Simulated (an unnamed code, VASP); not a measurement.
# ZrO2 in two plane-wave programs, part 2 of 2

One calculation is typed for both programs; each brings its own data sets. How far apart do they land? The structure shown is the end of the unnamed-code relaxation below.

VASP 6.6.1 and the unnamed code.

So far: The structure; the unnamed code: relaxation, PBEsol.

## 3. VASP: single point, PBEsol

Level of this step: PBEsol; plane waves and PAW (Zr_sv, O) (VASP).

The same cell, functional, mesh and smearing now go to VASP, with its own data sets.

Lines of VASP's logs that name or quote its potential files are left out.

The input, INCAR:

```
SYSTEM = ZrO2
PREC = Accurate
ENCUT = 600
EDIFF = 1E-06
NELM = 120
ISMEAR = -1
SIGMA = 0.02
LREAL = .FALSE.
ALGO = Normal
GGA = PS
NBANDS = 60
LASPH = .TRUE.
LORBIT = 11
LWAVE = .FALSE.
LCHARG = .FALSE.
ISIF = 2
GGA_COMPAT = .FALSE.
EFERMI = MIDGAP
KPAR = 2
```

The input, POSCAR:

```
ZrO2
1.0
    5.1274817390      0.0000000000      0.0000000000
    0.0000000000      4.9172891108      0.0000000000
    0.0000000000      0.0000000000      4.6004149382
Zr O
4 8
Direct
    0.9690019622      0.7336614043      0.7980104892
    0.0309980378      0.2663385957      0.2980104892
    0.4690019622      0.2663385957      0.7980104892
    0.5309980378      0.7336614043      0.2980104892
    0.5900413860      0.8821567870      0.7979805563
    0.4099586140      0.1178432130      0.2979805563
    0.0900413860      0.1178432130      0.7979805563
    0.9099586140      0.8821567870      0.2979805563
    0.7500018484      0.4500095410      0.0480089546
    0.2499981516      0.5499904590      0.5480089546
    0.2500018484      0.5499904590      0.0480089546
    0.7499981516      0.4500095410      0.5480089546
```

The input, KPOINTS:

```
Automatic mesh
0
Gamma
5 6 6
0 0 0
```

PAW data sets: Zr_sv and O (PBE family, release 64).

Run with:

```sh
$ mpirun -np 2 vasp_std
```

Numbers of over 12 decimals in the logs are rounded to 6 here.

Output:

```text
[banner, memory and clock lines left out]
running    2 mpi-ranks, on    1 nodes
 distrk:  each k-point on    1 cores,    2 groups
 distr:  one band on    1 cores,    1 groups

 POSCAR found type information on POSCAR ZrO
 POSCAR found :  2 types and      12 ions
|                                                                             |
|               ----> ADVICE to this user running VASP <----                  |
|                                                                             |
|     You enforced a specific xc type in the INCAR file but a different       |
|     [... a line on the potential file left out ...]
|     I HOPE YOU KNOW WHAT YOU ARE DOING!                                     |
|                                                                             |

 LDA part: xc-table for (Slater+PW92), standard interpolation
 POSCAR, INCAR and KPOINTS ok, starting setup
 FFT: planning ... GRIDC
 FFT: planning ... GRID_SOFT
 FFT: planning ... GRID
 WAVECAR not read
 entering main loop
       N       E                     dE             d eps       ncg     rms          rms(c)
DAV:   1     0.103083867151E+04    0.10308E+04   -0.59401E+04  5760   0.187E+03
DAV:   2    -0.506692129346E+02   -0.10815E+04   -0.10362E+04  6780   0.502E+02
DAV:   3    -0.133577735847E+03   -0.82909E+02   -0.82448E+02  7648   0.132E+02
DAV:   4    -0.139134214211E+03   -0.55565E+01   -0.55500E+01  9040   0.267E+01
DAV:   5    -0.139308154240E+03   -0.17394E+00   -0.17392E+00  7396   0.426E+00    0.655E+01
DAV:   6    -0.118011310501E+03    0.21297E+02   -0.98469E+01  7260   0.486E+01    0.286E+01
DAV:   7    -0.118278481153E+03   -0.26717E+00   -0.84100E+00  8312   0.112E+01    0.158E+01
DAV:   8    -0.118258143215E+03    0.20338E-01   -0.95709E-01  6704   0.489E+00    0.156E+00
DAV:   9    -0.118225341084E+03    0.32802E-01   -0.30912E-01  7256   0.226E+00    0.778E-01
DAV:  10    -0.118224525878E+03    0.81521E-03   -0.46055E-02  6516   0.122E+00    0.479E-01
DAV:  11    -0.118224070555E+03    0.45532E-03   -0.36728E-03  7144   0.351E-01    0.718E-02
DAV:  12    -0.118224083789E+03   -0.13234E-04   -0.43035E-04  8112   0.942E-02    0.362E-02
DAV:  13    -0.118224079848E+03    0.39404E-05   -0.47987E-05  7240   0.376E-02    0.378E-02
DAV:  14    -0.118224069450E+03    0.10399E-04   -0.19070E-05  6224   0.188E-02    0.449E-03
DAV:  15    -0.118224069704E+03   -0.25395E-06   -0.25579E-06  4760   0.764E-03
   1 F= -.11822407E+03 E0= -.11822407E+03  d E =0.000000E+00
```

OUTCAR, selected parts (step 3):

```text
ion  position               nearest neighbor table
   1  0.969  0.734  0.798-   7 1.99  10 2.05  11 2.05   5 2.08   9 2.13  12 2.13   8 2.43   8 2.43
                             4 3.21   4 3.21   2 3.27   2 3.27   3 3.44   3 3.44   2 3.50   2 3.50
   2  0.031  0.266  0.298-   8 1.99   9 2.05  12 2.05   6 2.08  10 2.13  11 2.13   7 2.43   7 2.43
                             3 3.21   3 3.21   1 3.27   1 3.27   4 3.44   4 3.44   1 3.50   1 3.50
   3  0.469  0.266  0.798-   5 1.99  12 2.05   9 2.05   7 2.08  11 2.13  10 2.13   6 2.43   6 2.43
                             2 3.21   2 3.21   4 3.27   4 3.27   1 3.44   1 3.44   4 3.50   4 3.50
   4  0.531  0.734  0.298-   6 1.99  11 2.05  10 2.05   8 2.08  12 2.13   9 2.13   5 2.43   5 2.43
                             1 3.21   1 3.21   3 3.27   3 3.27   2 3.44   2 3.44   3 3.50   3 3.50
   5  0.590  0.882  0.798-   3 1.99   1 2.08   4 2.43   4 2.43
   6  0.410  0.118  0.298-   4 1.99   2 2.08   3 2.43   3 2.43
   7  0.090  0.118  0.798-   1 1.99   3 2.08   2 2.43   2 2.43
   8  0.910  0.882  0.298-   2 1.99   4 2.08   1 2.43   1 2.43
   9  0.750  0.450  0.048-   2 2.05   3 2.05   1 2.13   4 2.13
  10  0.250  0.550  0.548-   1 2.05   4 2.05   2 2.13   3 2.13
  11  0.250  0.550  0.048-   4 2.05   1 2.05   3 2.13   2 2.13
  12  0.750  0.450  0.548-   3 2.05   2 2.05   4 2.13   1 2.13

  LATTYP: Found a simple orthorhombic cell.
 ALAT       =     4.6004149382
 B/A-ratio  =     1.0688794765
 C/A-ratio  =     1.1145694047

 Subroutine GETGRP returns: Found  4 space group operations
 (whereof  1 operations were pure point group operations)

The static configuration has the point symmetry C_1 .
 The point group associated with its full space group is C_2v.

 Found     48 irreducible k-points:

   k-points           NKPTS =     48   k-points in BZ     NKDIM =     48   number of bands    NBANDS=     60

   dimension x,y,z NGX =    42 NGY =   40 NGZ =   40
   dimension x,y,z NGXF=    84 NGYF=   80 NGZF=   80

   ENCUT  =  600.0 eV  44.10 Ry    6.64 a.u.  10.24  9.82  9.19*2*pi/ulx,y,z

   NELECT =      96.0000    total number of electrons

 k-points in reciprocal lattice and weights: Automatic mesh
   0.00000000  0.00000000  0.00000000       0.006
   0.20000000  0.00000000  0.00000000       0.011
   0.40000000  0.00000000  0.00000000       0.011
   0.00000000  0.16666667  0.00000000       0.011
   0.20000000  0.16666667  0.00000000       0.022
   0.40000000  0.16666667  0.00000000       0.022
   0.00000000  0.33333333  0.00000000       0.011
   0.20000000  0.33333333  0.00000000       0.022
   0.40000000  0.33333333  0.00000000       0.022
[...]
0.20000000  0.50000000  0.50000000       0.011
   0.40000000  0.50000000  0.50000000       0.011

 average (electrostatic) potential at core
       1 -73.3848       2 -73.3848       3 -73.3848       4 -73.3848       5 -65.1655
       6 -65.1655       7 -65.1655       8 -65.1655       9 -65.4296      10 -65.4296
      11 -65.4296      12 -65.4296

 E-fermi :  10.3068

 k-point     1 :       0.0000    0.0000    0.0000
  band No.  band energies     occupation
    ...
     44       7.3479      2.00000
     45       7.7227      2.00000
     46       7.8410      2.00000
     47       8.1850      2.00000
     48       8.5185      2.00000
     49      12.8620      0.00000
     50      13.1793      0.00000
     51      13.4182      0.00000
     52      13.6100      0.00000
     53      13.6277      0.00000
    ...

 k-point     2 :       0.2000    0.0000    0.0000
  band No.  band energies     occupation
    ...
     44       7.3892      2.00000
     45       7.6100      2.00000
     46       7.7356      2.00000
     47       8.2910      2.00000
     48       8.5164      2.00000
     49      12.9213      0.00000
     50      13.1595      0.00000
     51      13.1771      0.00000
     52      13.6684      0.00000
     53      13.8137      0.00000
    ...

 k-point     3 :       0.4000    0.0000    0.0000
  band No.  band energies     occupation
    ...
     44       7.4221      2.00000
     45       7.7212      2.00000
     46       7.7383      2.00000
     47       8.4464      2.00000
     48       8.5107      2.00000
     49      13.0937      0.00000
     50      13.1095      0.00000
     51      13.3510      0.00000
     52      13.6545      0.00000
     53      13.8208      0.00000
    ...

  Total       22.2435948     22.3304535     21.8927416      0.0000000      0.0000000      0.0000000
  in kB      307.2477328    308.4474999    302.4014458      0.0000000      0.0000000      0.0000000
  external PRESSURE =     306.0322262 kB  Pullay stress =       0.0000000 kB

  energy-cutoff  :      600.00
  volume of cell :      115.99
      direct lattice vectors                 reciprocal lattice vectors
     5.127481739  0.000000000  0.000000000     0.195027511  0.000000000  0.000000000
     0.000000000  4.917289111  0.000000000     0.000000000  0.203364085  0.000000000
     0.000000000  0.000000000  4.600414938     0.000000000  0.000000000  0.217371697

 POSITION                                       TOTAL-FORCE (eV/Angst)
 -----------------------------------------------------------------------------------
      4.96854      3.60763      3.67118        -0.006409     -0.009011     -0.000084
      0.15894      1.30966      1.37097         0.006409      0.009011     -0.000084
      2.40480      1.30966      3.67118        -0.006409      0.009011     -0.000084
      2.72268      3.60763      1.37097         0.006409     -0.009011     -0.000084
      3.02543      4.33782      3.67104        -0.009190     -0.041333     -0.000048
      2.10206      0.57947      1.37083         0.009190      0.041333     -0.000048
      0.46169      0.57947      3.67104        -0.009190      0.041333     -0.000048
      4.66580      4.33782      1.37083         0.009190     -0.041333     -0.000048
      3.84562      2.21283      0.22086        -0.000120     -0.002651      0.000131
      1.28186      2.70446      2.52107         0.000120      0.002651      0.000131
      1.28188      2.70446      0.22086        -0.000120      0.002651      0.000131
      3.84560      2.21283      2.52107         0.000120     -0.002651      0.000131
 -----------------------------------------------------------------------------------
    total drift:                               -0.000000      0.000000     -0.000056

  FREE ENERGIE OF THE ION-ELECTRON SYSTEM (eV)
  ---------------------------------------------------
  free  energy   TOTEN  =      -118.2240697037 eV

  energy  without entropy=     -118.2240697037  energy(sigma->0) =     -118.22406970

 total charge
# of ion       s       p       d       tot
------------------------------------------
    1        2.200   6.090   1.568   9.857
    2        2.200   6.090   1.568   9.857
    3        2.200   6.090   1.568   9.857
    4        2.200   6.090   1.568   9.857
    5        1.560   3.535   0.000   5.095
    6        1.560   3.535   0.000   5.095
    7        1.560   3.535   0.000   5.095
    8        1.560   3.535   0.000   5.095
    9        1.564   3.610   0.000   5.174
   10        1.564   3.610   0.000   5.174
   11        1.564   3.610   0.000   5.174
   12        1.564   3.610   0.000   5.174
--------------------------------------------------
tot         21.294  52.941   6.270  80.506

[... 3 further parts left out ...]
```

The run ends at a pressure of 30.60 GPa, with forces up to 0.042 eV/Å.

## 4. Comparison

Known differences besides the potentials themselves: the unnamed code makes its cores anew for this functional, VASP keeps those of its PBE data sets; the unnamed code's pressure holds a Pulay correction, VASP's none. Total energies have different zeros and are not compared.

The two programs side by side:

```csv
quantity,unnamed code,VASP,difference
pressure (GPa),30.00,30.60,-0.61
gap on the k mesh (eV),3.161,3.144,+0.017
```

The largest component of a force difference here is 42 meV/Å. A gap on the mesh is an upper bound, since the band edges may lie between its points.

## 5. What came out

* r.m.s. force difference (single point, PBEsol): 15 meV/Å
* difference in pressure (single point, PBEsol): -0.61 GPa

The r.m.s. force difference is 15 meV/Å (single point, PBEsol), beyond the 12 meV/Å picked in this series as the mark of a large difference. What causes the difference of the single point, PBEsol pair stays open here. How closely two codes agree says nothing of how well the functional describes the real material.

[Lines on the potential files, build, host, timing and source positions are cut from VASP's logs without a mark.]

[Logs are printed without paths, hosts, clocks, repeated set-up lines and the standing remarks that a program may print on its own settings, such as how far it seeks lower states.]

[Hosts, paths, dates, database ids (printed as entryN), source tags and the programs' standing remarks are cut or masked in the printed files.]

[VASP runs that did not converge can be left out without a line of their own.]
